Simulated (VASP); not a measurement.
# Sr2Re: structure and properties in VASP, part 5 of 5

What structure does Sr2Re take at this level, and what are its properties? The cell is invented: other elements were put on sites of a known structure type. It may not be a known or stable phase. Left out of this account: 1 further run (relaxation: it shows nothing beyond the runs told).

VASP 6.6.1, plane waves and PAW; the level of theory is named at each step.

Still holding for the runs below: This run has no spin polarisation. Its electron count is odd, so without a moment it is a metal by construction. The k-mesh is coarse for a metal.

So far. Step 8 (Core levels (BEEF-vdW)): The Sr 2p level differs by about 0.9 eV between unlike sites. Step 9 (Zone-centre phonons (BEEF-vdW)): The three acoustic modes lie within 0.1 cm⁻¹ of zero, and all others are real. By the characters of their eigenvectors the optical modes sort into (cm⁻¹) Raman active: T2 44, T2 124; infrared active: T2 44, T2 124. The relaxed cell has a = 7.385 Å (conventional setting).

The database entry behind the starting cell is an old determination (1945), so it need not match the best structure at ambient conditions.

### Step 10. Bands along the symmetry lines (BEEF-vdW + SOC)

This step: BEEF-vdW, spin-orbit coupling; plane waves and PAW (Sr_sv, Re); invented cell (VASP 6.6.1).

Levels along the symmetry lines show where the bands peak and cross; KPOINTS_OPT computes them in the converged potential. Spin-orbit coupling needs spinors and the noncollinear program, where each band holds one electron.

INCAR reads:

```
SYSTEM = Sr2Re
PREC = Accurate
ENCUT = 400
EDIFF = 1E-06
NELM = 100
ISMEAR = 1
SIGMA = 0.2
LREAL = .FALSE.
ALGO = Normal
GGA = BF
LUSE_VDW = .TRUE.
ZAB_VDW = -1.8867
LASPH = .TRUE.
LNONCOLLINEAR = .TRUE.
MAGMOM = 0 0 0 0 0 0 0 0 0
NBANDS = 38
GGA_COMPAT = .FALSE.
LSORBIT = .TRUE.
LMAXMIX = 4
LORBIT = 11
LWAVE = .FALSE.
LCHARG = .FALSE.
```

POSCAR reads:

```
Sr2Re
1.0
    0.0000000000      3.6922620025      3.6922620025
    3.6922620025      0.0000000000      3.6922620025
    3.6922620025      3.6922620025      0.0000000000
Sr Re
2 1
Direct
    0.2500000000      0.2500000000      0.2500000000
    0.5000000000      0.5000000000      0.5000000000
    0.0000000000      0.0000000000      0.0000000000
```

KPOINTS reads:

```
Automatic mesh
0
Gamma
5 5 5
0 0 0
```

KPOINTS_OPT reads:

```
Line mode
16
Line-mode
Reciprocal
  0.00000000   0.00000000   0.00000000 GAMMA
  0.50000000   0.00000000   0.50000000 X

  0.50000000   0.00000000   0.50000000 X
  0.50000000   0.25000000   0.75000000 W

  0.50000000   0.25000000   0.75000000 W
  0.37500000   0.37500000   0.75000000 K

  0.37500000   0.37500000   0.75000000 K
  0.00000000   0.00000000   0.00000000 GAMMA

  0.00000000   0.00000000   0.00000000 GAMMA
  0.50000000   0.50000000   0.50000000 L

  0.50000000   0.50000000   0.50000000 L
  0.62500000   0.25000000   0.62500000 U

  0.62500000   0.25000000   0.62500000 U
  0.50000000   0.25000000   0.75000000 W

  0.50000000   0.25000000   0.75000000 W
  0.50000000   0.50000000   0.50000000 L

  0.50000000   0.50000000   0.50000000 L
  0.37500000   0.37500000   0.75000000 K

  0.62500000   0.25000000   0.62500000 U
  0.50000000   0.00000000   0.50000000 X
```

PAW data sets: Sr_sv and Re (PBE family, release 64).

Command:

```console
> mpirun -np 1 vasp_ncl
```

What it wrote:

```text
[... set-up lines as in an earlier step ...]
 entering main loop
       N       E                     dE             d eps       ncg     rms          rms(c)
DAV:   1     0.131979872932E+03    0.13198E+03   -0.11275E+04  1980   0.116E+03
DAV:   2     0.694815973072E+01   -0.12503E+03   -0.12117E+03  2008   0.380E+02
DAV:   3    -0.219946770484E+01   -0.91476E+01   -0.88197E+01  1968   0.680E+01
DAV:   4    -0.331820764712E+01   -0.11187E+01   -0.10944E+01  1752   0.190E+01
DAV:   5    -0.384323052297E+01   -0.52502E+00   -0.52393E+00  1738   0.117E+01    0.340E+01
DAV:   6    -0.389237055171E+01   -0.49140E-01   -0.27109E+00  1808   0.179E+01    0.167E+01
DAV:   7    -0.404611098367E+01   -0.15374E+00   -0.63852E+00  2008   0.202E+01    0.167E+01
DAV:   8    -0.370074973057E+01    0.34536E+00   -0.26215E+00  1824   0.162E+01    0.429E+00
DAV:   9    -0.368259528829E+01    0.18154E-01   -0.21335E-01  2024   0.388E+00    0.556E-01
DAV:  10    -0.368416318040E+01   -0.15679E-02   -0.10177E-02  1628   0.479E-01    0.424E-01
DAV:  11    -0.368462172162E+01   -0.45854E-03   -0.17272E-03  1968   0.519E-01    0.205E-01
DAV:  12    -0.368480349207E+01   -0.18177E-03   -0.27739E-04  1660   0.145E-01    0.776E-02
DAV:  13    -0.368485858532E+01   -0.55093E-04   -0.62604E-05  1700   0.680E-02    0.387E-02
DAV:  14    -0.368487423849E+01   -0.15653E-04   -0.19498E-05  1648   0.290E-02    0.125E-02
DAV:  15    -0.368487647538E+01   -0.22369E-05   -0.73292E-06  1540   0.191E-02    0.686E-03
DAV:  16    -0.368487551940E+01    0.95598E-06   -0.21142E-06  1084   0.146E-02
   1 F= -.36848755E+01 E0= -.36807779E+01  d E =-.122929E-01  mag=    -0.0000     0.0000    -0.0000
 Start KPOINTS_OPT (optional k-point list driver)
k-point batch [1-14\160]
       N       E                     dE             ncg
DAV:   1    -0.242785505537E+04   -0.56893E+04     1950
DAV:   2    -0.421384605679E+04   -0.17860E+04     2056
DAV:   3    -0.433495087985E+04   -0.12110E+03     1896
DAV:   4    -0.434913123504E+04   -0.14180E+02     1716
DAV:   5    -0.435793581181E+04   -0.88046E+01     1624
DAV:   6    -0.435842964333E+04   -0.49383E+00     1708
DAV:   7    -0.435850699298E+04   -0.77350E-01     1584
DAV:   8    -0.435851378940E+04   -0.67964E-02     1688
DAV:   9    -0.435851571028E+04   -0.19209E-02     1560
DAV:  10    -0.435851586411E+04   -0.15383E-03     1352
DAV:  11    -0.435851589007E+04   -0.25954E-04     1456
DAV:  12    -0.435851589309E+04   -0.30206E-05     1268
DAV:  13    -0.435851589349E+04   -0.40384E-06      908
[...]
k-point batch [155-160\160]
       N       E                     dE             ncg
DAV:   1     0.412591275095E+04   -0.47444E+04      840
DAV:   2     0.332979032432E+04   -0.79612E+03      872
DAV:   3     0.327538256248E+04   -0.54408E+02      864
DAV:   4     0.326839270811E+04   -0.69899E+01      740
DAV:   5     0.326519554282E+04   -0.31972E+01      776
DAV:   6     0.326502215809E+04   -0.17338E+00      664
DAV:   7     0.326498416515E+04   -0.37993E-01      784
DAV:   8     0.326498100280E+04   -0.31624E-02      640
DAV:   9     0.326497982329E+04   -0.11795E-02      760
DAV:  10     0.326497971731E+04   -0.10598E-03      528
DAV:  11     0.326497968510E+04   -0.32206E-04      704
DAV:  12     0.326497968170E+04   -0.34015E-05      480
DAV:  13     0.326497968050E+04   -0.12070E-05      576
DAV:  14     0.326497968039E+04   -0.10915E-06      352
```

It took 19 min on 1 MPI rank of AMD EPYC 7R43, shared host; peak memory 0.73 GiB.

From OUTCAR (step 10):

```text
   k-points           NKPTS =     14   k-points in BZ     NKDIM =     14   number of bands    NBANDS=     38

   NELECT =      27.0000    total number of electrons

 E-fermi :   2.1328

 k-point     1 :       0.0000    0.0000    0.0000
  band No.  band energies     occupation
    ...
     24       1.8049      1.02125
     25       1.8049      1.02125
     26       1.8049      1.02125
     27       2.0493      0.82149
     28       2.0493      0.82149
     29       3.6816     -0.00000
     30       3.6816     -0.00000
     31       4.1149     -0.00000
     32       4.1149     -0.00000
     33       4.1149     -0.00000
    ...

Total vdW correction in eV:      4.5653961

  Total        0.3060662      0.3060662      0.3060662     -0.0000000     -0.0000000      0.0000000
  in kB        4.8710031      4.8710031      4.8710031     -0.0000000     -0.0000000      0.0000000
  external PRESSURE =       4.8710031 kB  Pullay stress =       0.0000000 kB

 POSITION                                       TOTAL-FORCE (eV/Angst)
 -----------------------------------------------------------------------------------
      1.84613      1.84613      1.84613         0.000000      0.000000      0.000000
      3.69226      3.69226      3.69226        -0.000000      0.000000      0.000000
      0.00000      0.00000      0.00000        -0.000000     -0.000000     -0.000000
 -----------------------------------------------------------------------------------
    total drift:                                0.000000      0.000000      0.000000

  FREE ENERGIE OF THE ION-ELECTRON SYSTEM (eV)
  ---------------------------------------------------
  free  energy   TOTEN  =        -3.6848755194 eV

  energy  without entropy=       -3.6725825955  energy(sigma->0) =       -3.68077788

Total vdW correction in eV:      4.5654352

 Spin-Orbit-Coupling matrix elements
 Ion:    1  E_soc:     -0.1686195
 Ion:    2  E_soc:     -0.1788571
 Ion:    3  E_soc:     -0.8929624

 magnetization (x)
# of ion       s       p       d       tot
------------------------------------------
    1        0.000   0.000  -0.000  -0.000
    2        0.000   0.000  -0.000  -0.000
    3        0.000   0.000   0.000   0.000
--------------------------------------------------
tot          0.000   0.000   0.000   0.000

 magnetization (y)
# of ion       s       p       d       tot
------------------------------------------
    1       -0.000   0.000   0.000   0.000
    2        0.000   0.000  -0.000  -0.000
    3        0.000   0.000  -0.000  -0.000
--------------------------------------------------
tot         -0.000   0.000  -0.000  -0.000

 magnetization (z)
# of ion       s       p       d       tot
------------------------------------------
    1       -0.000   0.000  -0.000  -0.000
    2        0.000   0.000   0.000   0.000
    3       -0.000   0.000   0.000   0.000
--------------------------------------------------
tot         -0.000   0.000   0.000   0.000

[... 6 parts as in an earlier step ...]

[... 10 further parts left out ...]
```

This step gave:

| Quantity | Value |
| --- | --- |
| SCF cycles | 16 |
| bands | 38 |
| irreducible k-points | 14 |
| free energy (TOTEN) | -3.685 eV |
| energy at zero smearing | -3.681 eV |
| Fermi energy | 2.133 eV |
| pressure | 0.4871 GPa |

On-site spin-orbit energy by atom:

| atom | on-site spin-orbit energy (eV) |
| --- | --- |
| Sr1 | -0.169 |
| Sr2 | -0.179 |
| Re3 | -0.893 |

Electronic bands along the path, in eV, zero at the Fermi level; # counts the bands kept:

| point | #8 | #9 | #10 | #11 | #12 | #13 | #14 | #15 |
| --- | --- | --- | --- | --- | --- | --- | --- | --- |
| Γ | -0.33 | -0.33 | -0.33 | -0.08 | -0.08 | 1.55 | 1.55 | 1.98 |
| 0.53 of the way | -0.52 | -0.11 | -0.11 | -0.07 | -0.07 | 0.02 | 0.02 | 2.13 |
| X | -0.44 | -0.13 | -0.13 | -0.09 | -0.09 | 0.17 | 0.17 | 2.23 |
| 0.53 of the way | -0.42 | -0.32 | -0.22 | -0.04 | 0.18 | 0.39 | 0.41 | 1.57 |
| W | -0.57 | -0.20 | -0.09 | -0.03 | 0.26 | 0.67 | 0.73 | 1.03 |
| 0.47 of the way | -0.52 | -0.24 | -0.17 | -0.03 | 0.21 | 0.60 | 0.65 | 1.15 |
| K | -0.40 | -0.35 | -0.29 | -0.02 | 0.12 | 0.55 | 0.61 | 1.25 |
| 0.47 of the way | -0.37 | -0.25 | -0.14 | -0.01 | 0.10 | 0.33 | 0.37 | 0.94 |
| Γ | -0.33 | -0.33 | -0.33 | -0.08 | -0.08 | 1.55 | 1.55 | 1.98 |
| 0.53 of the way | -0.40 | -0.27 | -0.05 | -0.03 | -0.03 | 0.62 | 0.62 | 1.31 |
| L | -0.64 | -0.19 | -0.19 | 0.04 | 0.04 | 0.05 | 0.05 | 0.98 |
| 0.53 of the way | -0.49 | -0.28 | -0.26 | -0.01 | 0.08 | 0.42 | 0.47 | 0.94 |
| U | -0.40 | -0.35 | -0.29 | -0.02 | 0.12 | 0.55 | 0.61 | 1.25 |
| 0.47 of the way | -0.51 | -0.25 | -0.20 | -0.03 | 0.20 | 0.59 | 0.64 | 1.17 |
| W | -0.57 | -0.20 | -0.09 | -0.03 | 0.26 | 0.67 | 0.73 | 1.03 |
| 0.53 of the way | -0.50 | -0.26 | -0.20 | -0.05 | 0.10 | 0.38 | 0.51 | 0.93 |
| L | -0.64 | -0.19 | -0.19 | 0.04 | 0.04 | 0.05 | 0.05 | 0.98 |
| 0.47 of the way | -0.50 | -0.28 | -0.24 | -0.01 | 0.06 | 0.35 | 0.39 | 0.94 |
| K | -0.40 | -0.35 | -0.29 | -0.02 | 0.12 | 0.55 | 0.61 | 1.25 |
| jump to U | -0.40 | -0.35 | -0.29 | -0.02 | 0.12 | 0.55 | 0.61 | 1.25 |
| 0.53 of the way | -0.38 | -0.29 | -0.24 | -0.01 | 0.02 | 0.26 | 0.29 | 1.91 |
| X | -0.44 | -0.13 | -0.13 | -0.09 | -0.09 | 0.17 | 0.17 | 2.23 |

Of the projections kept (Sr, Re), the largest for each band there; the rest of the weight can lie on other orbitals:

| point | #8 | #9 | #10 | #11 | #12 | #13 | #14 | #15 |
| --- | --- | --- | --- | --- | --- | --- | --- | --- |
| Γ | Re 0.89 | Re 0.89 | Re 0.89 | Re 0.89 | Re 0.89 | Sr 0.72 | Sr 0.72 | Sr 0.82 |
| X | Re 0.89 | Re 0.91 | Re 0.91 | Re 0.57 | Re 0.57 | Re 0.90 | Re 0.90 | Sr 0.55 |
| W | Re 0.82 | Re 0.92 | Re 0.91 | Re 0.91 | Re 0.94 | Re 0.69 | Re 0.65 | Re 0.68 |
| K | Re 0.77 | Re 0.87 | Re 0.90 | Re 0.91 | Re 0.90 | Re 0.79 | Re 0.76 | Re 0.70 |
| Γ | Re 0.89 | Re 0.89 | Re 0.89 | Re 0.89 | Re 0.89 | Sr 0.72 | Sr 0.72 | Sr 0.83 |
| L | Re 0.89 | Re 0.88 | Re 0.88 | Re 0.89 | Re 0.89 | Re 0.89 | Re 0.89 | Sr 0.55 |

At these settings, which differ from those of the relaxation, the cell is under a pressure of 0.5 GPa.

### Step 11. Outcome

```yaml
relaxed_volume: 33.56 Å³/atom
relaxed_conventional_cell_a_b_c: 7.385, 7.385, 7.385 Å
space_group_after_relaxing_within_0p02_a: F-43m (No. 216)
dos_at_the_fermi_level: 10.3 states/eV/cell
shallowest_level_of_the_frozen_cores: Re3 4f, 35.1 eV deep
highest_zone_centre_mode: 124 cm⁻¹
band_gap_beef_vdw_soc: none, a metal
```

In words: With BEEF-vdW, Sr2Re relaxes to 33.56 Å³/atom in space group F-43m (held by the symmetry of the run). Not obtained: band structure (BEEF-vdW), because the run crashed. Zone-centre phonons (BEEF-vdW): The highest mode in this list at Γ, 124.0 cm⁻¹, is mostly motion of Sr (100 % of the kinetic energy). Bands along the symmetry lines (BEEF-vdW + SOC): Of the bands kept, 2 cross the Fermi level on this path (spinor bands, one electron each). The k-sampling is coarse for a metal, so the Fermi level, pressures and the shape of the cell carry errors. With an odd electron count and no spin the cell is a metal by construction. Modes at Γ alone can't show that the crystal is stable at other wave vectors. No search among competing phases was made. All values are for a static lattice at zero temperature.

[Lines on the potential files, build, host, timing and source positions are cut from VASP's logs without a mark.]

[Logs are printed without paths, hosts, clocks, repeated set-up lines and the standing remarks that a program may print on its own settings, such as how far it seeks lower states.]

[Hosts, paths, dates, database ids (printed as entryN), source tags and the programs' standing remarks are cut or masked in the printed files.]

[A measured line is paired with the nearest computed mode of its activity, which favours agreement.]

[In band tables of VASP the shares of atoms and orbitals are scaled to a sum of 1 inside the atoms' spheres.]
